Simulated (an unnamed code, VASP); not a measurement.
**Cross-check of Pb (fcc) between VASP and the unnamed code**

Aim: how closely do two programs agree when they are given the same cell, functional and k mesh? The cell is taken from a series of runs on this material, whose earlier steps may have relaxed, scaled, displaced or heated it; both programs get it as it stands.

Main program and level: unnamed code; plane waves, with VASP 6.6.1 beside it; r2SCAN0.

**1. The structure**

The structure is cubic, space group Fm-3m (No. 225). Conventional cell: a = 4.994 Å, b = 4.994 Å, c = 4.994 Å, α = 90.00°, β = 90.00°, γ = 90.00°. Nearest to Pb lie 12 Pb at 3.53 Å.

**2. VASP: single point, r2SCAN0**

A single point takes one fixed geometry, so differences don't come from the geometry; what else differs is listed under the comparison.

Lines of VASP's logs that name or quote its potential files are left out.

The run reads the wave functions of an earlier VASP run, which isn't shown here.

Contents of INCAR:

```
SYSTEM = Pb
PREC = Accurate
ENCUT = 400
EDIFF = 1E-06
NELM = 100
ISMEAR = -1
SIGMA = 0.05
LREAL = .FALSE.
ALGO = Normal
LHFCALC = .TRUE.
AEXX = 0.25
METAGGA = R2SCAN
LASPH = .TRUE.
NBANDS = 13
PRECFOCK = Fast
LORBIT = 11
LWAVE = .FALSE.
LCHARG = .FALSE.
KPAR = 8
ISIF = 2
```

Contents of POSCAR:

```
Pb
1.0
    0.0000000000      2.4970506393      2.4970506393
    2.4970506393      0.0000000000      2.4970506393
    2.4970506393      2.4970506393      0.0000000000
Pb
1
Direct
    0.0000000000      0.0000000000      0.0000000000
```

Contents of KPOINTS:

```
Automatic mesh
0
Gamma
8 8 8
0 0 0
```

PAW data sets: Pb_d (PBE family, release 64).

Started as:

```console
$ mpirun -np 8 vasp_std
```

Numbers of over 12 decimals in the logs are rounded to 6 here.

Output:

```text
[banner, memory and clock lines left out]
running    8 mpi-ranks, on    1 nodes
 distrk:  each k-point on    1 cores,    8 groups
 distr:  one band on    1 cores,    1 groups

 POSCAR found type information on POSCAR Pb
 POSCAR found :  1 types and       1 ions
|                                                                             |
|           W    W    AA    RRRRR   N    N  II  N    N   GGGG   !!!           |
|           W    W   A  A   R    R  NN   N  II  NN   N  G    G  !!!           |
|           W    W  A    A  R    R  N N  N  II  N N  N  G       !!!           |
|           W WW W  AAAAAA  RRRRR   N  N N  II  N  N N  G  GGG   !            |
|           WW  WW  A    A  R   R   N   NN  II  N   NN  G    G                |
|           W    W  A    A  R    R  N    N  II  N    N   GGGG   !!!           |
|                                                                             |
|     For optimal performance we recommend to set                             |
|       NCORE = 2 up to number-of-cores-per-socket                            |
|     NCORE specifies how many cores store one orbital (NPAR=cpu/NCORE).      |
|     This setting can greatly improve the performance of VASP for DFT.       |
|     The default, NCORE=1 might be grossly inefficient on modern             |
|     multi-core architectures or massively parallel machines. Do your        |
|     Unfortunately you need to use the default for GW and RPA                |
|     calculations (for HF NCORE is supported but not extensively tested      |
|     yet).                                                                   |
|                                                                             |

|                                                                             |
|               ----> ADVICE to this user running VASP <----                  |
|                                                                             |
|     You enforced a specific xc type in the INCAR file but a different       |
|     [... a line on the potential file left out ...]
|     I HOPE YOU KNOW WHAT YOU ARE DOING!                                     |
|                                                                             |

 LDA part: xc-table for (None), standard interpolation
 found WAVECAR, reading the header
 POSCAR, INCAR and KPOINTS ok, starting setup
 FFT: planning ... GRIDC
 FFT: planning ... GRID_SOFT
 FFT: planning ... GRID
 reading WAVECAR
 the WAVECAR file was read successfully
 initial charge from wavefunction
 entering main loop
       N       E                     dE             d eps       ncg     rms          rms(c)
DAV:   1    -0.444680655776E+02   -0.44468E+02   -0.23120E-01   894   0.977E+00    0.437E-01
DAV:   2    -0.444675473388E+02    0.51824E-03   -0.72457E-03   994   0.842E-01    0.241E-01
DAV:   3    -0.444671709753E+02    0.37636E-03   -0.18391E-03   989   0.719E-01    0.117E-01
DAV:   4    -0.444672340603E+02   -0.63085E-04   -0.29627E-04  1021   0.279E-01    0.619E-02
DAV:   5    -0.444672796819E+02   -0.45622E-04   -0.36619E-05   995   0.893E-02    0.358E-02
DAV:   6    -0.444672992112E+02   -0.19529E-04   -0.63746E-06   950   0.244E-02    0.219E-02
DAV:   7    -0.444673071019E+02   -0.78907E-05   -0.20017E-06   899   0.898E-03    0.138E-02
DAV:   8    -0.444673102064E+02   -0.31045E-05   -0.72358E-07   731   0.694E-03    0.881E-03
DAV:   9    -0.444673114018E+02   -0.11954E-05   -0.51298E-07   552   0.591E-03    0.562E-03
DAV:  10    -0.444673118513E+02   -0.44948E-06   -0.21629E-07   557   0.436E-03
   1 F= -.44467312E+02 E0= -.44466859E+02  d E =-.906534E-03
```

Hardware: 8 MPI ranks of Intel Xeon 6975P-C (Granite Rapids), shared host.

From OUTCAR (step 2):

```text
ion  position               nearest neighbor table
   1  0.000  0.000  0.000-

  LATTYP: Found a face centered cubic cell.
 ALAT       =     4.9941012786

 Subroutine GETGRP returns: Found 48 space group operations
 (whereof 48 operations were pure point group operations)

The static configuration has the point symmetry O_h .

 Found     29 irreducible k-points:

   k-points           NKPTS =     29   k-points in BZ     NKDIM =    512   number of bands    NBANDS=     13

   dimension x,y,z NGX =    24 NGY =   24 NGZ =   24
   dimension x,y,z NGXF=    48 NGYF=   48 NGZF=   48

   ENCUT  =  400.0 eV  29.40 Ry    5.42 a.u.   5.76  5.76  5.76*2*pi/ulx,y,z

   NELECT =      14.0000    total number of electrons

 k-points in reciprocal lattice and weights: Automatic mesh
   0.00000000  0.00000000  0.00000000       0.002
   0.12500000  0.00000000  0.00000000       0.016
   0.25000000  0.00000000  0.00000000       0.016
   0.37500000  0.00000000  0.00000000       0.016
   0.50000000  0.00000000  0.00000000       0.008
   0.12500000  0.12500000  0.00000000       0.012
   0.25000000  0.12500000  0.00000000       0.047
   0.37500000  0.12500000  0.00000000       0.047
   0.50000000  0.12500000  0.00000000       0.047
[...]
-0.37500000  0.50000000  0.12500000       0.023
  -0.25000000  0.50000000  0.25000000       0.012

  exchange ACFDT corr.  =         0.00000000  see jH, gK, PRB 81, 115126

 average (electrostatic) potential at core
       1 -88.6895

 E-fermi :   6.6500

 k-point     1 :       0.0000    0.0000    0.0000
  band No.  band energies     occupation
    ...
      2     -12.9556      2.00000
      3     -12.9556      2.00000
      4     -12.8130      2.00000
      5     -12.8130      2.00000
      6      -6.8661      2.00000
      7      15.4368      0.00000
      8      15.4368      0.00000
      9      15.4368      0.00000
     10      18.1702      0.00000
     11      19.7141      0.00000
    ...

 k-point     2 :       0.1250    0.0000    0.0000
  band No.  band energies     occupation
    ...
      2     -12.9353      2.00000
      3     -12.9352      2.00000
      4     -12.8125      2.00000
      5     -12.8125      2.00000
      6      -6.5269      2.00000
      7      12.3845      0.00000
      8      15.0495      0.00000
      9      15.0495      0.00000
     10      17.6065      0.00000
     11      20.9284      0.00000
    ...

 k-point     3 :       0.2500    0.0000    0.0000
  band No.  band energies     occupation
    ...
      2     -12.9192      2.00000
      3     -12.9192      2.00000
      4     -12.7773      2.00000
      5     -12.7773      2.00000
      6      -5.5133      2.00000
      7       7.9434      0.00000
      8      14.3016      0.00000
      9      14.3016      0.00000
     10      17.1956      0.00000
     11      19.9495      0.00000
    ...

  Total       -0.1176971     -0.1176971     -0.1176971     -0.0000000     -0.0000000      0.0000000
  in kB       -6.0556978     -6.0556978     -6.0556978     -0.0000000     -0.0000000      0.0000000
  external PRESSURE =      -6.0556978 kB  Pullay stress =       0.0000000 kB

  energy-cutoff  :      400.00
  volume of cell :       31.14
      direct lattice vectors                 reciprocal lattice vectors
     0.000000000  2.497050639  2.497050639    -0.200236228  0.200236228  0.200236228
     2.497050639  0.000000000  2.497050639     0.200236228 -0.200236228  0.200236228
     2.497050639  2.497050639  0.000000000     0.200236228  0.200236228 -0.200236228

 POSITION                                       TOTAL-FORCE (eV/Angst)
 -----------------------------------------------------------------------------------
      0.00000      0.00000      0.00000         0.000000     -0.000000      0.000000
 -----------------------------------------------------------------------------------
    total drift:                                0.000000      0.000000      0.000000

  FREE ENERGIE OF THE ION-ELECTRON SYSTEM (eV)
  ---------------------------------------------------
  free  energy   TOTEN  =       -44.4673118513 eV

  energy  without entropy=      -44.4664053170  energy(sigma->0) =      -44.46685858

 total charge
# of ion       s       p       d       tot
------------------------------------------
    1        1.414   0.736   9.802  11.952

[... 3 further parts left out ...]
```

The run ends at a pressure of -0.61 GPa.

**3. The unnamed code: single point, r2SCAN0**

The unnamed code runs on its PAW soft_1 files.

The same cell, functional, mesh and smearing now go to the unnamed code.

Contents of input.yaml:

```yaml
crystal:
  lattice:
    - [0.0, 2.4970506393, 2.4970506393]
    - [2.4970506393, 0.0, 2.4970506393]
    - [2.4970506393, 2.4970506393, 0.0]
  atoms:
    - { symbol: Pb, position: [0.0, 0.0, 0.0] }
basis:
  ecutwfc: 500
  xc_grid: 2
hamiltonian:
  xc: r2scan0
  pseudopotentials: { kind: paw, paw: { folder: soft_1 } }
kpoints:
  mp_grid: { grid: [8, 8, 8] }
scf:
  occupations: { method: fermi_dirac, width: 0.05 }
  max_iter: 150
output:
  forces: true
  stress: true
checkpoint:
  write: "../Pb.r2scan0.run"
  compress: false
  write_wavefunctions: false
  write_every: 100000
```

Started as:

```console
$ dft run input.yaml --threads 8 --pin off --max-ram 13189MiB --backend cpu --events-out ev --progress --plain --runs-dir out
```

Output:

```text
Warning: output.stress: scf.convergence.dr2_threshold = 1e-7 eV (the SCF's general default) is looser than the 1e-10 eV advised for a printed stress (1e-10 eV for each atom of the cell: 1). What an SCF threshold leaves in a stress goes as its square root, and in the free energy as the threshold itself, and one threshold admits the most on a small cell: [figures from the program's tests cut] Set scf.convergence.dr2_threshold to 1e-10 eV or tighter. The threshold is an SCF's pass mark: one that does not reach it within its budget of iterations ends unconverged, or closes short of it on a stop that the run arms, and scf.convergence.dr2_threshold's page says what that costs each kind of run
Warning: output.stress: scf.exx.energy_threshold = 1e-6 eV is looser than the 1e-8 eV advised for a stress under a hybrid functional (1e-8 eV for each atom of the cell: 1). Every SCF of the exchange loop can meet its threshold on dr2 while the loop round them stops early: no threshold on dr2 bounds what that leaves in the stress. Set scf.exx.energy_threshold to 1e-8 eV or tighter. The threshold is the loop's pass mark: a loop that does not reach it within its budget of cycles ends unconverged, and scf.exx.energy_threshold's page has the law
Engine: dft, aarch64-unknown-linux-gnu
Pseudopotentials: kind: paw
Pseudopotential: Pb, paw, valence charge 14, recommended cutoff 500 eV (meta_gga), soft_1/Pb.paw
Functional definition: r2SCAN0
  parameter a = 0.25
  parameter k0 = 0.174
  parameter k1 = 0.065
  parameter a1 = 4.9479
  exchange = (1 - a)*r2scan_x(k0 = k0, k1 = k1, a1 = a1) + a*exact_x
  correlation = r2scan_c
Crystal: 1 atoms, lattice volume = 31.140 Å³
Basis set: ecut = 500 eV, 749 PW (Γ), exchange–correlation on 54×54×54 points (8 copies of the dense FFT grid, shifted against one another)
Bands: 11, of which v1, the nominal top of the filled ones, is band 7 counted from 1 (6 counted from 0)
Symmetry: 48 space group operations
Space group: Fm-3m (ITA 225), of the structure as read, at distance tolerance 3.1e-5 Å
k-points: 29 of 512
Non-local potential: Pb, projectors of the file, l = 0: 2, l = 1: 2, l = 2: 2, l = 3: 1
PAW form: soft (Blöchl's): semilocal exchange-correlation on the pseudo side does not see the compensation charge
PAW frozen core: Pb, regenerated for the run's functional, and the local potential with it (the file was generated under x = pbe(κ = 0.804, μ = 0.219515), c = pbe(β = 0.066725))
PAW one-centre angular grid: Pb, 590 points (default); XC on 160 Gauss nodes
Initial density: superposition of atomic densities (chi_scale 0.1, normalization cell)
Initial wavefunctions: pseudopotential atomic-orbital guess
Functional: x = r2scan, c = r2scan; τ floored in thin density (d = 2e-4 eV/Å³), warm-up for x = 0.75 r2scan + 0.25 exact, c = r2scan; τ floored in thin density (d = 2e-4 eV/Å³)
iter 1 solved again at ethr=1.03e-4 eV; its pass at ethr=1.00e-1 eV (dr2=1.45e-2 eV) is discarded
SCF iter   1: F=—  HF=-11922.926223 eV  |F-HF|=—  |Δ(HF+E_count)|=         —  Δρ=6.71e-3  dr2=1.37e-2  dr2_τ=2.91e-4  ethr=1.03e-4  ⟨swp⟩=6.5  Hψ=2193  notcnv=0
preconditioner: auto → none  [insulator: Δε(μ)=0.321 eV  Ē_g=20.654 eV  σ=0.050 eV  W_gap=0.92  n_scr=8 (ndim 8)  ℏωp=24.9 eV  f_vac=0.000  D(μ)=0.17/eV (n_scr^D=0)]
SCF iter   2: F=—  HF=-11922.927324 eV  |F-HF|=—  |Δ(HF+E_count)|=   1.10e-3  Δρ=3.71e-3  dr2=2.89e-3  dr2_τ=6.43e-5  ethr=9.81e-5  ⟨swp⟩=2.1  Hψ=641  notcnv=0  defer=1
iter 3 solved again at ethr=1.27e-6 eV; its pass at ethr=2.06e-5 eV (dr2=1.78e-4 eV) is discarded
SCF iter   3: F=—  HF=-11922.929621 eV  |F-HF|=—  |Δ(HF+E_count)|=   2.30e-3  Δρ=6.00e-4  dr2=1.58e-4  dr2_τ=1.09e-5  ethr=1.27e-6  ⟨swp⟩=2.1  Hψ=1284  notcnv=0  defer=1
eigensolver tolerance schedule: the retry pair's looser diagonalisation over-reported the residual by 0.12 of it (diagonalisation noise at 0.13 of the residual, at the tolerance the schedule requests for it); recorded, not acted on — ethr = c·dr2/N_el stays at c = 1.0e-1
SCF iter   4: F=—  HF=-11922.929720 eV  |F-HF|=—  |Δ(HF+E_count)|=   9.85e-5  Δρ=1.64e-4  dr2=7.93e-6  dr2_τ=2.09e-7  ethr=1.13e-6  ⟨swp⟩=3.7  Hψ=740  notcnv=0  defer=1
SCF iter   5: F=—  HF=-11922.929738 eV  |F-HF|=—  |Δ(HF+E_count)|=   1.77e-5  Δρ=1.74e-5  dr2=4.95e-8  dr2_τ=1.82e-8  ethr=5.67e-8  ⟨swp⟩=4.0  Hψ=691  notcnv=0
SCF iter   6: F=—  HF=-11922.929738 eV  |F-HF|=—  |Δ(HF+E_count)|=   1.18e-7  Δρ=5.25e-6  dr2=4.45e-9  dr2_τ=1.17e-10  ethr=3.54e-10  ⟨swp⟩=4.1  Hψ=780  notcnv=0
SCF iter   7: F=-11922.929738 eV  HF=-11922.929738 eV  |F-HF|=1.46e-10  |Δ(HF+E_count)|=   7.74e-9  Δρ=8.70e-7  dr2=2.14e-10  dr2_τ=2.15e-11  ethr=3.18e-11  ⟨swp⟩=3.8  Hψ=645  notcnv=0
SCF 1 converged in 7 iterations: F = -11922.929738 eV  dr2 = 2.14e-10
  greatest PAW one-centre occupation: 0.976 electrons in one spin orbital (limit 2), on the Pb atom at site 0 (counted from 0), in its partial waves of l = 2
Initial density: handed on by an earlier stage of this run
Initial wavefunctions: those handed on with the density
Functional: x = 0.75 r2scan + 0.25 exact, c = r2scan; τ floored in thin density (d = 2e-4 eV/Å³)
Frozen-core exchange: fock
iter 1 solved again at ethr=1.73e-5 eV; its pass at ethr=1.00e-1 eV (dr2=2.42e-3 eV) is discarded
SCF iter   1: F=—  HF=-11920.282242 eV  |F-HF|=—  |Δ(HF+E_count)|=         —  Δρ=3.70e-3  dr2=2.67e-3  dr2_τ=2.50e-5  ethr=1.73e-5  ⟨swp⟩=4.8  Hψ=1797  notcnv=0
preconditioner: auto → none  [insulator: Δε(μ)=0.650 eV  Ē_g=23.305 eV  σ=0.050 eV  W_gap=0.97  n_scr=8 (ndim 8)  ℏωp=24.9 eV  f_vac=0.000  D(μ)=0.08/eV (n_scr^D=0)]
SCF iter   2: F=—  HF=-11920.283481 eV  |F-HF|=—  |Δ(HF+E_count)|=   1.24e-3  Δρ=1.78e-3  dr2=5.54e-4  dr2_τ=1.37e-5  ethr=1.73e-5  ⟨swp⟩=3.9  Hψ=647  notcnv=0
SCF iter   3: F=—  HF=-11920.283674 eV  |F-HF|=—  |Δ(HF+E_count)|=   1.94e-4  Δρ=1.46e-4  dr2=9.59e-6  dr2_τ=2.81e-7  ethr=3.93e-6  ⟨swp⟩=3.6  Hψ=660  notcnv=0
SCF iter   4: F=—  HF=-11920.283684 eV  |F-HF|=—  |Δ(HF+E_count)|=   9.40e-6  Δρ=1.11e-4  dr2=2.63e-6  dr2_τ=6.87e-8  ethr=6.63e-8  ⟨swp⟩=4.1  Hψ=892  notcnv=0
SCF iter   5: F=-11920.283684 eV  HF=-11920.283684 eV  |F-HF|=2.77e-8  |Δ(HF+E_count)|=   1.82e-7  Δρ=1.60e-5  dr2=6.47e-8  dr2_τ=2.19e-9  ethr=1.85e-8  ⟨swp⟩=3.9  Hψ=698  notcnv=0
SCF 2 converged in 5 iterations: F = -11920.283684 eV  dr2 = 6.47e-8
  greatest PAW one-centre occupation: 0.978 electrons in one spin orbital (limit 2), on the Pb atom at site 0 (counted from 0), in its partial waves of l = 2
hybrid outer 1: dexx = +1.787e-3 eV, tail = 3.86e-6 eV
Frozen-core exchange: fock
SCF iter   1: F=—  HF=-11920.283652 eV  |F-HF|=—  |Δ(HF+E_count)|=         —  Δρ=1.97e-5  dr2=8.02e-8  dr2_τ=1.52e-8  ethr=1.38e-7  ⟨swp⟩=4.7  Hψ=881  notcnv=0
preconditioner: auto → none  [insulator: Δε(μ)=0.662 eV  Ē_g=23.270 eV  σ=0.050 eV  W_gap=0.97  n_scr=8 (ndim 8)  ℏωp=24.9 eV  f_vac=0.000  D(μ)=0.08/eV (n_scr^D=0)]
SCF iter   2: F=—  HF=-11920.283652 eV  |F-HF|=—  |Δ(HF+E_count)|=   2.60e-7  Δρ=8.88e-6  dr2=1.27e-8  dr2_τ=9.33e-10  ethr=5.39e-10  ⟨swp⟩=4.6  Hψ=783  notcnv=0  defer=1
SCF iter   3: F=-11920.283652 eV  HF=-11920.283652 eV  |F-HF|=1.91e-9  |Δ(HF+E_count)|=   2.40e-8  Δρ=2.40e-6  dr2=1.18e-9  dr2_τ=1.65e-10  ethr=8.93e-11  ⟨swp⟩=4.0  Hψ=671  notcnv=0  defer=2
SCF 3 converged in 3 iterations: F = -11920.283652 eV  dr2 = 1.18e-9
  Residual-converged pass: ⟨swp⟩=3.0  Hψ=677  notcnv=0  max |occ|·‖R‖ = 2.4e-6 eV (tolerance 2.4e-6 eV)  dr2=1.18e-9  dr2_τ=1.67e-10  dr2_onsite=3.17e-11  max |Δocc| = 2.6e-12
hybrid outer 2: dexx = +6.265e-8 eV, tail = 3.61e-9 eV, Δε = 1.46e-3 eV (about 5.28e-5 eV left of the loop's levels)
hybrid SCF converged: 2 outer / 8 inner (+7 warm-up), last move |dexx| = 6.27e-8 eV, tail = 3.61e-9 eV
Stability not checked: this state was not tested for a lower state beside it, because the functional holds exact exchange (a hybrid, or Hartree-Fock), whose exchange loop this test does not read (fock_operator; see scf.lower_state_search)
Free energy (F): -11920.283652 eV
Frozen-core exchange: fock
Harris-Foulkes:  -11920.283652 eV  (|F-HF|=1.91e-9)
Internal energy: -11920.282736 eV  (E = F + TS)
E sigma→0 (E₀):  -11920.283194 eV
Entropy (-TS):   -0.000916 eV (-0.916 meV/atom)
Fermi energy:    10.454552 eV
--- Per-component energies (eV) ---
  E_band       = -73.353671
  E_kinetic    = 292.375774
  E_local      = -997.302990  (includes V_loc(G=0)·N_el)
  E_nonlocal   = 305.680629
  E_hartree    = 385.229447
  E_xc         = -149.546992
  E_vxc        = -116.090030  (∫ρ·V_xc dr)
  E_exx        = -36.933401  (= α·E_x^exact, valence–valence)
  E_paw        = -10425.205164  (= ΣΔE_a)
  E_vpaw       = -262.586191  (= ΣTr[D̂ρ^β])
  E_aug_tail   = -0.000010  (compensation charges beyond the density's cutoff)
  E_vtau       = 7.977452  (kinetic-family band-sum trace: ∫τ·v_τ [+ j·A + Jᵃ·Aᵃ] dr)
  E_ewald      = -1295.528005
  E_core_change = 0.947977  (= ΣΔE_core)
  E_smearing   = -0.000916  (= −TS)
  E_closure    = -0.000000  (closes the sum)
  Σ components = -11920.283652   (vs F -11920.283652, Δ=1.82e-12)
--- Forces (eV/Å), atoms counted from 1 ---
  atom   1  Pb     0.00000000    -0.00000000     0.00000000
  max |Σ_I F_I| component: 1.84e-30 eV/Å
--- Stress (GPa, compression-positive) ---
       -0.523663       0.000000       0.000000
        0.000000      -0.523663       0.000000
        0.000000      -0.000000      -0.523663
  P = ⅓ Tr σ = -0.5237 GPa (-5.237 kbar)
--- Band table (eV; the first three rows and the last of 29) ---
  k-point 0: bands = ["-9.2316", "-9.2316", "-9.2316", "-9.0892", "-9.0892", "-3.0951", "19.2067", "19.2067", "19.2067"]
  k-point 1: bands = ["-9.2332", "-9.2113", "-9.2113", "-9.0888", "-9.0888", "-2.7571", "16.1611", "18.8222", "18.8222"]
  k-point 2: bands = ["-9.2421", "-9.1953", "-9.1953", "-9.0537", "-9.0537", "-1.7418", "11.6793", "18.0736", "18.0736"]
  k-point 28: bands = ["-9.2197", "-9.1738", "-9.1738", "-9.0416", "-8.9193", "2.8195", "8.7648", "8.7648", "11.2785"]
  guard bands above this table: 2 of the run's 11 bands. The solve was not asked for them (output.publish_guard_bands: true or output.eigenvalues: true publishes all)
```

Run time: 6.1 s. Hardware: 8 threads of Arm Neoverse V2, shared host; peak memory 1.8 GiB.

The run ends at a pressure of -0.52 GPa.

**4. Differences**

Known differences besides the potentials themselves: exact exchange at q = 0 is treated differently, which shows on coarse meshes; VASP keeps PBE cores, the unnamed code makes them for the functional; the cutoff is 500 eV in the unnamed code and 400 eV in VASP; VASP takes a coarser grid for exact exchange (PRECFOCK = Fast). Total energies have different zeros and are not compared.

Compared:

```csv
quantity,unnamed code,VASP,difference
pressure (GPa),-0.52,-0.61,+0.08
```

**5. Results**

| Property | Result |
| --- | --- |
| difference in pressure (single point, r2SCAN0) | 0.082 GPa |

**Reading.** The difference in pressure is 0.082 GPa (single point, r2SCAN0), within the 1 GPa picked in this series as the mark of a large difference. Such differences can come from data sets, numerical settings and the points named under the comparisons, not from the functional's error against experiment.

[Lines on the potential files, build, host, timing and source positions are cut from VASP's logs without a mark.]

[Logs are printed without paths, hosts, clocks, repeated set-up lines and the standing remarks that a program may print on its own settings, such as how far it seeks lower states.]

[Hosts, paths, dates, database ids (printed as entryN), source tags and the programs' standing remarks are cut or masked in the printed files.]

[VASP runs that did not converge can be left out without a line of their own.]
